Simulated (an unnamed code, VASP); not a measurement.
# K8Ca4Si11B30O75 (glassy 32SiO2-44B2O3-12CaO-12K2O (mol %)) in two plane-wave programs

One calculation is typed for both programs; each brings its own data sets. How far apart do they land? Of the first pair: The structure shown is the start of the unnamed-code relaxation below; VASP solves that cell, so the two are compared at the walk's first step.

Calculated with the unnamed code; plane waves, with VASP 6.6.1 beside it; PBE.

### Step 1. The structure

The cell holds 128 atoms: 11 Si, 30 B, 4 Ca, 8 K and 75 O. Cell: a = 11.820 Å, b = 11.820 Å, c = 11.820 Å, α = 90.0°, β = 90.0°, γ = 90.0°. As first built, before any earlier steps moved the atoms or strained the cell (in the runner's words): 128 atoms (11 Si, 30 B, 4 Ca, 8 K, 75 O) placed at random at 2.23 g/cm^3, melted at 3000 K for 20 ps at fixed volume with the Buckingham and Coulomb pair potential of Guillot and Sator (Geochim. Cosmochim. Acta 71, 1249 (2007)) with the boron terms of Wang et al. (J. Non-Cryst. Solids 498, 294 (2018)). Quenched from 3000 K to 300 K at 20 K/ps and fixed volume, held 10 ps at zero pressure.

### Step 2. The unnamed code: relaxation, PBE

The unnamed code runs on its default PAW (the set named soft_2) files.

The two programs are compared at the cell with which this relaxation starts, whose forces are those of its first step.

input.yaml reads:

```yaml
crystal:
  lattice:
    - [11.82024, 0.0, 0.0]
    - [0.0, 11.82024, 0.0]
    - [0.0, 0.0, 11.82024]
  atoms:
    - { symbol: Si, position: [0.06574, 0.71823, 0.91833] }
    - { symbol: Si, position: [0.40414, 0.52811, 0.13625] }
    - { symbol: Si, position: [0.11749, 0.3384, 0.88301] }
    - { symbol: Si, position: [0.11944, 0.29848, 0.34495] }
    - { symbol: Si, position: [0.94264, 0.87064, 0.36019] }
    - { symbol: Si, position: [0.71453, 0.74278, 0.89742] }
    - { symbol: Si, position: [0.01468, 0.04547, 0.02302] }
    - { symbol: Si, position: [0.09553, 0.9841, 0.62098] }
    - { symbol: Si, position: [0.58275, 0.07329, 0.92669] }
    - { symbol: Si, position: [0.82032, 0.55909, 0.56782] }
    - { symbol: Si, position: [0.48405, 0.54721, 0.6297] }
    - { symbol: B, position: [0.27581, 0.4982, 0.55403] }
    - { symbol: B, position: [0.05844, 0.4805, 0.50569] }
    - { symbol: B, position: [0.69843, 0.04235, 0.35624] }
    - { symbol: B, position: [0.80864, 0.9612, 0.91509] }
    - { symbol: B, position: [0.74519, 0.26474, 0.40259] }
    - { symbol: B, position: [0.35935, 0.88349, 0.44088] }
    - { symbol: B, position: [0.64534, 0.3758, 0.5834] }
    - { symbol: B, position: [0.40605, 0.97093, 0.77711] }
    - { symbol: B, position: [0.87534, 0.9491, 0.69205] }
    - { symbol: B, position: [0.56656, 0.81605, 0.71075] }
    - { symbol: B, position: [0.16112, 0.78967, 0.35575] }
    - { symbol: B, position: [0.86598, 0.60227, 0.79011] }
    - { symbol: B, position: [0.38783, 0.07864, 0.56607] }
    - { symbol: B, position: [0.57564, 0.50336, 0.8561] }
    - { symbol: B, position: [0.75858, 0.71752, 0.3801] }
    - { symbol: B, position: [0.03594, 0.28256, 0.11854] }
    - { symbol: B, position: [0.86909, 0.38287, 0.24104] }
    - { symbol: B, position: [0.76612, 0.58229, 0.20278] }
    - { symbol: B, position: [0.14509, 0.11702, 0.82058] }
[... 92 atom lines left out ...]
    - { symbol: O, position: [0.83147, 0.81081, 0.409] }
    - { symbol: O, position: [0.91034, 0.13809, 0.5246] }
    - { symbol: O, position: [0.20614, 0.43912, 0.87103] }
    - { symbol: O, position: [0.64928, 0.2878, 0.67504] }
    - { symbol: O, position: [0.06923, 0.33213, 0.0118] }
    - { symbol: O, position: [0.77996, 0.61847, 0.45221] }
kpoints:
  mp_grid: { grid: [1, 1, 1] }
hamiltonian:
  xc: pbe
scf:
  occupations: { method: fermi_dirac, width: 0.05 }
output:
  forces: true
relax:
  f_tol: 0.05
  max_steps: 150
  cell: {}
```

On the command line:

```sh
$ dft run input.yaml --threads 4 --pin off --max-ram 8192MiB --backend cpu --events-out ev --progress --plain --runs-dir out
```

Numbers of over 12 decimals in the logs are rounded to 6 here.

Log:

```text
Engine: dft, x86_64-unknown-linux-gnu
Pseudopotentials: kind: paw
Pseudopotential: Si, paw, valence charge 4, recommended cutoff 420 eV (normal), Si.paw
Pseudopotential: B, paw, valence charge 3, recommended cutoff 420 eV (normal), B.paw
Pseudopotential: Ca, paw, valence charge 10, recommended cutoff 420 eV (normal), Ca.paw
Pseudopotential: K, paw, valence charge 9, recommended cutoff 420 eV (normal), K.paw
Pseudopotential: O, paw, valence charge 6, recommended cutoff 420 eV (normal), O.paw
Functional definition: PBE
  parameter kappa = 0.804
  parameter beta = 0.066725
  exchange = pbe_x(kappa = kappa, mu = beta*pi^2/3)
  correlation = pbe_c(beta = beta)
Crystal: 128 atoms, lattice volume = 1651.501 Å³
Basis set: ecut = 420 eV, 32423 PW (Γ), exchange–correlation on 160×160×160 points (8 copies of the dense FFT grid, shifted against one another)
Bands: 476, of which v1, the nominal top of the filled ones, is band 348 counted from 1 (347 counted from 0)
Symmetry: 1 space group operations
Space group: P1 (ITA 1), of the structure as read, at distance tolerance 1.2e-4 Å
k-points: 1
Non-local potential: Si, projectors of the file, l = 0: 2, l = 1: 2, l = 2: 2
Non-local potential: B, projectors of the file, l = 0: 2, l = 1: 2, l = 2: 1
Non-local potential: Ca, projectors of the file, l = 0: 3, l = 1: 2, l = 2: 2
Non-local potential: K, projectors of the file, l = 0: 3, l = 1: 2, l = 2: 2
Non-local potential: O, projectors of the file, l = 0: 2, l = 1: 2, l = 2: 1
PAW form: soft (Blöchl's): semilocal exchange-correlation on the pseudo side does not see the compensation charge
PAW one-centre angular grid: Si, 110 points (default); XC on 64 Gauss nodes
PAW one-centre angular grid: B, 110 points (default); XC on 64 Gauss nodes
PAW one-centre angular grid: Ca, 110 points (default); XC on 64 Gauss nodes
PAW one-centre angular grid: K, 110 points (default); XC on 64 Gauss nodes
PAW one-centre angular grid: O, 110 points (default); XC on 64 Gauss nodes
Initial density: superposition of atomic densities (neutral atoms: chi_scale 0, normalization atom), corrected by the library's trained network
Initial wavefunctions: pseudopotential atomic-orbital guess
Functional: x = pbe(κ = 0.804, μ = 0.219515), c = pbe(β = 0.066725)
SCF iter   1: F=—  HF=-73916.164654 eV  |F-HF|=—  |Δ(HF+E_count)|=         —  Δρ=3.42e-3  dr2=3.44e-1  ethr=1.77e-3  ⟨swp⟩=8.0  Hψ=2498  notcnv=0  defer=60
preconditioner: auto → Resta (q_TF=auto, 2.362 Å⁻¹)  ε∞=3.2  [insulator: Δε(μ)=2.214 eV  Ē_g=15.866 eV  σ=0.050 eV  W_gap=1.00  n_scr=364 (ndim 8)  ℏωp=23.7 eV  f_vac=0.166  D(μ)=0.00/eV (n_scr^D=0)  ε∞_Penn≈3.2]
SCF iter   2: F=—  HF=-73916.115390 eV  |F-HF|=—  |Δ(HF+E_count)|=   4.93e-2  Δρ=2.07e-3  dr2=9.12e-2  ethr=4.94e-5  ⟨swp⟩=3.0  Hψ=887  notcnv=0  defer=116
SCF iter   3: F=—  HF=-73916.103959 eV  |F-HF|=—  |Δ(HF+E_count)|=   1.14e-2  Δρ=9.32e-4  dr2=3.29e-2  ethr=1.31e-5  ⟨swp⟩=2.0  Hψ=612  notcnv=0  defer=116
SCF iter   4: F=—  HF=-73916.097577 eV  |F-HF|=—  |Δ(HF+E_count)|=   6.38e-3  Δρ=4.44e-4  dr2=3.86e-3  ethr=4.73e-6  ⟨swp⟩=3.0  Hψ=612  notcnv=0  defer=116
SCF iter   5: F=—  HF=-73916.097083 eV  |F-HF|=—  |Δ(HF+E_count)|=   4.94e-4  Δρ=2.08e-4  dr2=7.77e-4  ethr=5.55e-7  ⟨swp⟩=2.0  Hψ=802  notcnv=0  defer=121
SCF iter   6: F=—  HF=-73916.097079 eV  |F-HF|=—  |Δ(HF+E_count)|=   4.78e-6  Δρ=5.61e-5  dr2=7.15e-5  ethr=1.12e-7  ⟨swp⟩=2.0  Hψ=607  notcnv=0  defer=121
SCF iter   7: F=—  HF=-73916.096849 eV  |F-HF|=—  |Δ(HF+E_count)|=   2.30e-4  Δρ=3.18e-5  dr2=1.66e-5  ethr=1.03e-8  ⟨swp⟩=2.0  Hψ=688  notcnv=0  defer=121
SCF iter   8: F=—  HF=-73916.096852 eV  |F-HF|=—  |Δ(HF+E_count)|=   3.64e-6  Δρ=1.59e-5  dr2=3.98e-6  ethr=2.38e-9  ⟨swp⟩=2.0  Hψ=688  notcnv=0  defer=121
SCF iter   9: F=—  HF=-73916.096852 eV  |F-HF|=—  |Δ(HF+E_count)|=   2.24e-7  Δρ=4.85e-6  dr2=4.26e-7  ethr=5.72e-10  ⟨swp⟩=2.0  Hψ=605  notcnv=0  defer=121
SCF iter  10: F=—  HF=-73916.096853 eV  |F-HF|=—  |Δ(HF+E_count)|=   2.05e-7  Δρ=3.29e-6  dr2=1.57e-7  ethr=1.44e-11  ⟨swp⟩=5.0  Hψ=1425  notcnv=0
SCF iter  11: F=-73916.096853 eV  HF=-73916.096853 eV  |F-HF|=6.32e-9  |Δ(HF+E_count)|=   1.51e-8  Δρ=6.69e-7  dr2=7.92e-9  ethr=1.44e-11  ⟨swp⟩=4.0  Hψ=1414  notcnv=0
SCF 1 converged in 11 iterations: F = -73916.096853 eV  dr2 = 7.92e-9
  greatest PAW one-centre occupation: 0.995 electrons in one spin orbital (limit 2), on the Ca atom at site 44 (counted from 0), in its partial waves of l = 0
relax step   1: F+E_penalty+E_count = -73916.09685270 eV  Δ(F+E_penalty+E_count) = +0.000e0 eV  max|allowed force component| = 3.338e0 eV/Å  Δτ_max = 0.0000 Å  P = -3.440 GPa  Ω = 1651.501 Å³  (11 SCF iters, dr2 threshold 1.00e-7 eV, accepted)
Crystal: 128 atoms, lattice volume = 1619.572 Å³
Basis set: ecut = 420 eV, 31623 PW (Γ), exchange–correlation on 160×160×160 points (8 copies of the dense FFT grid, shifted against one another)
[...]
- { symbol: B, position: [0.167193, 0.779435, 0.335805] }
    - { symbol: B, position: [0.902768, 0.618925, 0.791566] }
    - { symbol: B, position: [0.385844, 0.052308, 0.544935] }
    - { symbol: B, position: [0.560165, 0.495693, 0.848785] }
    - { symbol: B, position: [0.754390, 0.703140, 0.388804] }
    - { symbol: B, position: [0.026708, 0.284334, 0.127638] }
    - { symbol: B, position: [0.847620, 0.384700, 0.237206] }
    - { symbol: B, position: [0.770450, 0.578622, 0.199185] }
    - { symbol: B, position: [0.121355, 0.128501, 0.831208] }
    - { symbol: B, position: [0.222536, 0.888282, 0.808828] }
    - { symbol: B, position: [0.213407, 0.517467, 0.952028] }
    - { symbol: B, position: [0.044183, 0.836482, 0.148131] }
    - { symbol: B, position: [0.679839, 0.969023, 0.563514] }
    - { symbol: B, position: [0.598362, 0.611958, 0.047541] }
    - { symbol: B, position: [0.658711, 0.312323, 0.811526] }
    - { symbol: B, position: [0.876946, 0.405511, 0.827926] }
    - { symbol: B, position: [0.539355, 0.734107, 0.458164] }
    - { symbol: B, position: [0.278689, 0.587874, 0.341327] }
    - { symbol: B, position: [0.317792, 0.253304, 0.477660] }
    - { symbol: B, position: [1.008378, 0.080534, 0.462293] }
    - { symbol: Ca, position: [0.075777, 0.683326, 0.583239] }
    - { symbol: Ca, position: [0.846375, 0.211484, 0.671338] }
    - { symbol: Ca, position: [0.890214, 0.100675, 0.236975] }
    - { symbol: Ca, position: [0.746794, 0.846344, 0.145588] }
    - { symbol: K, position: [0.639844, 0.338924, 0.069286] }
    - { symbol: K, position: [0.304116, 0.903140, 0.103013] }
    - { symbol: K, position: [0.472816, 0.140993, 0.282130] }
    - { symbol: K, position: [0.318966, 0.266324, 0.059630] }
    - { symbol: K, position: [0.067628, 0.568852, 0.189845] }
    - { symbol: K, position: [0.397838, 0.256888, 0.732432] }
    - { symbol: K, position: [0.407811, 0.706238, -0.108879] }
    - { symbol: K, position: [0.564640, 0.497605, 0.350379] }
    - { symbol: O, position: [0.324330, 0.505774, 0.411005] }
    - { symbol: O, position: [0.933448, 0.504608, 0.822372] }
    - { symbol: O, position: [0.762011, 0.363240, 0.319748] }
    - { symbol: O, position: [0.310112, 0.346208, 0.542014] }
    - { symbol: O, position: [0.530682, 0.571735, 0.760703] }
    - { symbol: O, position: [-0.037524, 0.316269, 0.815160] }
    - { symbol: O, position: [0.653555, 0.211533, 0.882747] }
    - { symbol: O, position: [0.595885, 0.901123, 0.608667] }
    - { symbol: O, position: [0.872195, 0.029585, 0.025557] }
    - { symbol: O, position: [0.073081, 0.048078, 0.901439] }
    - { symbol: O, position: [0.388995, 0.981341, 0.451475] }
    - { symbol: O, position: [0.780868, 0.990388, 0.619597] }
    - { symbol: O, position: [0.201511, 0.665319, 0.381731] }
    - { symbol: O, position: [0.884561, 0.627478, 0.660736] }
    - { symbol: O, position: [0.483816, 0.070631, 0.832235] }
    - { symbol: O, position: [0.910560, 0.299601, 0.191282] }
    - { symbol: O, position: [0.106744, 0.017091, 0.513369] }
    - { symbol: O, position: [0.074438, 0.365272, 0.423818] }
    - { symbol: O, position: [0.765737, 0.379697, 0.846078] }
    - { symbol: O, position: [0.160446, 0.229438, 0.874874] }
    - { symbol: O, position: [0.479675, 0.877688, 0.776185] }
    - { symbol: O, position: [0.261446, 0.238836, 0.372013] }
    - { symbol: O, position: [0.964138, 0.940834, 0.692388] }
    - { symbol: O, position: [0.186884, 0.808571, 0.891070] }
[...]
- { symbol: O, position: [0.933115, -0.00837998, 0.398090] }
    - { symbol: O, position: [0.167438, 0.496956, 0.554650] }
    - { symbol: O, position: [0.832574, 0.791738, 0.422569] }
    - { symbol: O, position: [0.947646, 0.144437, 0.540400] }
    - { symbol: O, position: [0.174246, 0.441854, 0.870482] }
    - { symbol: O, position: [0.664839, 0.286277, 0.688343] }
    - { symbol: O, position: [0.038068, 0.358203, 0.028029] }
    - { symbol: O, position: [0.765566, 0.601004, 0.457991] }
```

The job ended after 5.9 min (4 threads of AMD EPYC 9R45 (Zen 5), shared host; peak memory 2.5 GiB).

In the SCF lines HF is the Harris–Foulkes energy and dr2 the Hartree energy of the density residual, in eV; the loop may stop once dr2 is under the threshold and the program's other checks hold. Hψ counts applications of the Hamiltonian.

### Step 3. VASP: single point, PBE, start cell, pair 1

The same cell, functional, mesh and smearing now go to VASP, with its own data sets.

Lines of VASP's logs that name or quote its potential files are left out.

INCAR reads:

```
SYSTEM = K8Ca4Si11B30O75
PREC = Accurate
ENCUT = 520
EDIFF = 1E-06
NELM = 120
ISMEAR = -1
SIGMA = 0.05
LREAL = Auto
ALGO = Normal
GGA = PE
NBANDS = 448
LORBIT = 11
LWAVE = .FALSE.
LCHARG = .FALSE.
ISIF = 2
LASPH = .TRUE.
GGA_COMPAT = .FALSE.
EFERMI = MIDGAP
NCORE = 4
```

POSCAR reads:

```
K8Ca4Si11B30O75
1.0
   11.8202400000      0.0000000000      0.0000000000
    0.0000000000     11.8202400000      0.0000000000
    0.0000000000      0.0000000000     11.8202400000
Si B Ca K O
11 30 4 8 75
Direct
    0.0657431660      0.7182341475      0.9183316075
    0.4041373102      0.5281111043      0.1362493486
    0.1174933842      0.3384026043      0.8830108357
    0.1194391992      0.2984795571      0.3449506947
    0.9426373745      0.8706422205      0.3601872720
    0.7145286390      0.7427767964      0.8974183265
    0.0146782130      0.0454728500      0.0230198372
    0.0955310552      0.9841001536      0.6209772390
    0.5827462048      0.0732895440      0.9266901518
    0.8203217532      0.5590918628      0.5678226500
    0.4840510853      0.5472139314      0.6296995662
    0.2758065826      0.4981963141      0.5540327438
    0.0584421298      0.4804978579      0.5056919318
    0.6984291351      0.0423510859      0.3562364216
    0.8086384033      0.9611987574      0.9150914025
    0.7451879150      0.2647408174      0.4025891183
    0.3593497256      0.8834930594      0.4408793730
    0.6453422266      0.3757960921      0.5833976298
    0.4060492850      0.9709278323      0.7771077406
    0.8753375566      0.9491008643      0.6920502460
    0.5665621003      0.8160494203      0.7107469899
    0.1611219400      0.7896709373      0.3557457378
    0.8659807246      0.6022720351      0.7901108607
    0.3878263047      0.0786363052      0.5660714165
    0.5756397501      0.5033569538      0.8560993685
    0.7585801980      0.7175235021      0.3801022653
    0.0359383566      0.2825577146      0.1185424323
    0.8690940285      0.3828687066      0.2410441751
    0.7661181160      0.5822893613      0.2027793006
    0.1450901166      0.1170196206      0.8205840152
[... 92 atom lines left out ...]
    0.8314721190      0.8108126400      0.4090018477
    0.9103368460      0.1380936428      0.5246001773
    0.2061379464      0.4391196795      0.8710313835
    0.6492761568      0.2878029549      0.6750370551
    0.0692287128      0.3321336961      0.0118017908
    0.7799587826      0.6184730598      0.4522074002
```

KPOINTS reads:

```
Automatic mesh
0
Gamma
1 1 1
0 0 0
```

PAW data sets: Si, B, Ca_sv, K_sv and O (PBE family, release 64).

On the command line:

```sh
$ mpirun -np 16 vasp_gam
```

Log:

```text
[banner, memory and clock lines left out]
running   16 mpi-ranks, on    1 nodes
[...]
LDA part: xc-table for (Slater+PW92), standard interpolation
 POSCAR, INCAR and KPOINTS ok, starting setup
[...]
entering main loop
       N       E                     dE             d eps       ncg     rms          rms(c)
DAV:   1     0.723675653605E+04    0.72368E+04   -0.41303E+05   896   0.156E+03
DAV:   2    -0.344894674378E+03   -0.75817E+04   -0.72523E+04  1080   0.422E+02
DAV:   3    -0.103300051610E+04   -0.68811E+03   -0.68157E+03  1096   0.137E+02
DAV:   4    -0.106027638737E+04   -0.27276E+02   -0.27166E+02  1144   0.247E+01
[...]
DAV:  18    -0.953273677679E+03    0.67806E-05   -0.32432E-05  1064   0.109E-02    0.917E-03
DAV:  19    -0.953273678077E+03   -0.39837E-06   -0.12171E-05  1072   0.783E-03    0.338E-03
DAV:  20    -0.953273678365E+03   -0.28787E-06   -0.33837E-06   904   0.378E-03
   1 F= -.95327368E+03 E0= -.95327368E+03  d E =-.145326E-06
```

Parts of OUTCAR (step 3):

```text
  FREE ENERGIE OF THE ION-ELECTRON SYSTEM (eV)
  ---------------------------------------------------
  free  energy   TOTEN  =      -953.2736783651 eV

  energy  without entropy=     -953.2736782198  energy(sigma->0) =     -953.27367829
```

The run ends at a pressure of -3.29 GPa, with forces up to 3.9 eV/Å.

(Continued in part 2 of 2.)

[Lines on the potential files, build, host, timing and source positions are cut from VASP's logs without a mark.]

[Logs are printed without paths, hosts, clocks, repeated set-up lines and the standing remarks that a program may print on its own settings, such as how far it seeks lower states.]

[Hosts, paths, dates, database ids (printed as entryN), source tags and the programs' standing remarks are cut or masked in the printed files.]

[VASP runs that did not converge can be left out without a line of their own.]
